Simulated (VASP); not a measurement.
# What goes wrong when LaS is relaxed with a bad input, part 2 of 2

Some relaxations of LaS get a fault in the input on purpose. Which of them show, and how? The starting structure is a measured crystal structure from the Crystallography Open Database.

VASP 6.6.1.

Results so far: reference 24.43 Å³ an atom; the cell held fixed (ISIF = 2) 25.08 Å³ an atom.

### 5. Relaxation with a cutoff far too low (continued)

Level of this step: PBEsol; plane waves and PAW (La, S) (VASP).

Parts of OUTCAR (step 5):

```text
  Total        0.0007084      0.0007084      0.0007084      0.0000000      0.0000000     -0.0000000
  in kB        0.0267650      0.0267650      0.0267650      0.0000000      0.0000000     -0.0000000
  external PRESSURE =       0.0267650 kB  Pullay stress =       0.0000000 kB

 POSITION                                       TOTAL-FORCE (eV/Angst)
 -----------------------------------------------------------------------------------
      0.00000      0.00000      0.00000         0.000000     -0.000000     -0.000000
      2.76782      2.76782      2.76782         0.000000      0.000000      0.000000
 -----------------------------------------------------------------------------------
    total drift:                               -0.000000     -0.000000      0.000000

  FREE ENERGIE OF THE ION-ELECTRON SYSTEM (eV)
  ---------------------------------------------------
  free  energy   TOTEN  =       -14.5370342405 eV

  energy  without entropy=      -14.5370099905  energy(sigma->0) =      -14.53702616

[... 2 parts as in an earlier step ...]

[... 2 further parts left out ...]
[key lines of the parts left out:]
E-fermi :  10.5938
```

With a cutoff far too low the cell ends at 21.204 Å³ an atom, -13.20 % from the reference.

### 6. Relaxation with a k mesh far too coarse

A slip made on purpose: a k mesh far too coarse. Against step 2 the input has a 2×2×2 mesh (also changed: NELM, NCORE and KPAR).

Input file INCAR:

```
SYSTEM = LaS
PREC = Accurate
ENCUT = 450
EDIFF = 1E-06
NELM = 60
ISMEAR = 1
SIGMA = 0.15
LREAL = .FALSE.
ALGO = Normal
GGA = PS
NBANDS = 14
LORBIT = 11
LWAVE = .FALSE.
LCHARG = .FALSE.
NCORE = 2
IBRION = 2
NSW = 50
ISIF = 3
EDIFFG = -0.01
```

Input file POSCAR:

```
LaS
1.0
    0.0000000000      2.9270000000      2.9270000000
    2.9270000000      0.0000000000      2.9270000000
    2.9270000000      2.9270000000      0.0000000000
La S
1 1
Direct
    0.0000000000      0.0000000000      0.0000000000
    0.5000000000      0.5000000000      0.5000000000
```

Input file KPOINTS:

```
Automatic mesh
0
Gamma
2 2 2
0 0 0
```

PAW data sets: La and S (PBE family, release 64).

Run with:

```console
> mpirun -np 2 vasp_std
```

Log:

```text
[banner, memory and clock lines left out]
running    2 mpi-ranks, on    1 nodes
[...]
[... a notice as in an earlier step ...]

 LDA part: xc-table for (Slater+PW92), standard interpolation
 POSCAR, INCAR and KPOINTS ok, starting setup
[...]
entering main loop
       N       E                     dE             d eps       ncg     rms          rms(c)
DAV:   1     0.139957507145E+03    0.13996E+03   -0.54602E+03    84   0.141E+03
DAV:   2     0.144578725215E+01   -0.13851E+03   -0.13257E+03   108   0.227E+02
DAV:   3    -0.137876212220E+02   -0.15233E+02   -0.14533E+02   124   0.103E+02
DAV:   4    -0.146461664971E+02   -0.85855E+00   -0.85621E+00   160   0.252E+01
[...]
DAV:  12    -0.144520995459E+02   -0.13738E-04   -0.43568E-05   148   0.503E-02    0.233E-02
DAV:  13    -0.144521013948E+02   -0.18489E-05   -0.32110E-05   124   0.496E-02    0.900E-03
DAV:  14    -0.144521012096E+02    0.18522E-06   -0.11679E-06    74   0.133E-02
   1 F= -.14452101E+02 E0= -.14447434E+02  d E =-.144521E+02
[...]
2 F= -.14450576E+02 E0= -.14445909E+02  d E =0.152532E-02
 trial-energy change:    0.001525  1 .order    0.003127   -0.057242    0.063497
 step:   0.4940(harm=  0.4741)  dis= 0.00000  next Energy=   -14.466433 (dE=-0.143E-01)
[...]
N       E                     dE             d eps       ncg     rms          rms(c)
DAV:   1    -0.145484372326E+02   -0.97862E-01   -0.26581E+00    96   0.140E+01    0.180E+00
DAV:   2    -0.144855995084E+02    0.62838E-01   -0.17485E-01   126   0.465E+00    0.735E-01
DAV:   3    -0.144659006971E+02    0.19699E-01   -0.82347E-02   118   0.255E+00    0.361E-01
DAV:   4    -0.144664029695E+02   -0.50227E-03   -0.56244E-03   142   0.616E-01    0.181E-01
DAV:   5    -0.144665378659E+02   -0.13490E-03   -0.49458E-04   122   0.169E-01    0.704E-02
DAV:   6    -0.144665652323E+02   -0.27366E-04   -0.16600E-04   132   0.748E-02    0.146E-02
DAV:   7    -0.144665634229E+02    0.18094E-05   -0.12686E-05   110   0.343E-02    0.658E-03
DAV:   8    -0.144665648606E+02   -0.14376E-05   -0.20526E-06    76   0.122E-02    0.146E-03
DAV:   9    -0.144665648223E+02    0.38246E-07   -0.36745E-07    42   0.706E-03
   3 F= -.14466565E+02 E0= -.14461898E+02  d E =-.144636E-01
[...]
reached required accuracy - stopping structural energy minimisation
```

It took 7.8 s on 2 MPI ranks of AMD EPYC 7R43, shared host; peak memory 0.23 GiB; 14 s of CPU time.

From OUTCAR (step 6):

```text
  Total       -0.0038798     -0.0038798     -0.0038798     -0.0000000     -0.0000000     -0.0000000
  in kB       -0.1279688     -0.1279688     -0.1279688     -0.0000000     -0.0000000     -0.0000000
  external PRESSURE =      -0.1279688 kB  Pullay stress =       0.0000000 kB

 POSITION                                       TOTAL-FORCE (eV/Angst)
 -----------------------------------------------------------------------------------
      0.00000      0.00000      0.00000         0.000000      0.000000      0.000000
      2.89598      2.89598      2.89598        -0.000000     -0.000000     -0.000000
 -----------------------------------------------------------------------------------
    total drift:                               -0.000000      0.000000      0.000000

  FREE ENERGIE OF THE ION-ELECTRON SYSTEM (eV)
  ---------------------------------------------------
  free  energy   TOTEN  =       -14.4665648223 eV

  energy  without entropy=      -14.4525638601  energy(sigma->0) =      -14.46189783

[... 1 part as in an earlier step ...]

[... 3 further parts left out ...]
[key lines of the parts left out:]
E-fermi :   9.1941
```

With a k mesh far too coarse the cell ends at 24.288 Å³ an atom, -0.58 % from the reference.

### 7. All runs side by side

```csv
run,ended,volume (Å³/atom),change (%),pressure left (GPa),core minutes
reference,converged,24.429,-,-0.01,6.8
too few electronic steps,not converged,-,-,-,12.9
the cell held fixed (ISIF = 2),converged,25.077,2.65,-2.23,1.93
a cutoff far too low,converged,21.204,-13.2,0.0,0.767
a k mesh far too coarse,converged,24.288,-0.58,-0.01,0.26
```

Core minutes are wall time times ranks, summed over the relaxations behind a row (those for a bulk modulus apart), on shared hosts.

### 8. What came out

- volume of the reference: 24.43 Å³/atom
- volume against the reference, the cell held fixed (ISIF = 2): +2.65 %
- volume against the reference, a cutoff far too low: -13.20 %
- volume against the reference, a k mesh far too coarse: -0.58 %
- run with too few electronic steps: not converged

**Reading.** The run with too few electronic steps didn't converge. Finished, but with signs in the output that stand out against the reference: the cell held fixed (ISIF = 2), with the volume kept at the input's, +2.7 % from the reference (signs: a stress of up to 2.2 GPa); a cutoff far too low, with the volume changed by -13.2 % (signs: -28.1 GPa at the first ionic step (reference: -2.2 GPa) and an energy that rises by up to 4.2 eV an atom on the way); a k mesh far too coarse, with the volume changed by -0.6 % (signs: a large entropy term in the energy). Further runs on this material are not shown.

[Lines on the potential files, build, host, timing and source positions are cut from VASP's logs without a mark.]

[Logs are printed without paths, hosts, clocks, repeated set-up lines and the standing remarks that a program may print on its own settings, such as how far it seeks lower states.]

[Hosts, paths, dates, database ids (printed as entryN), source tags and the programs' standing remarks are cut or masked in the printed files.]
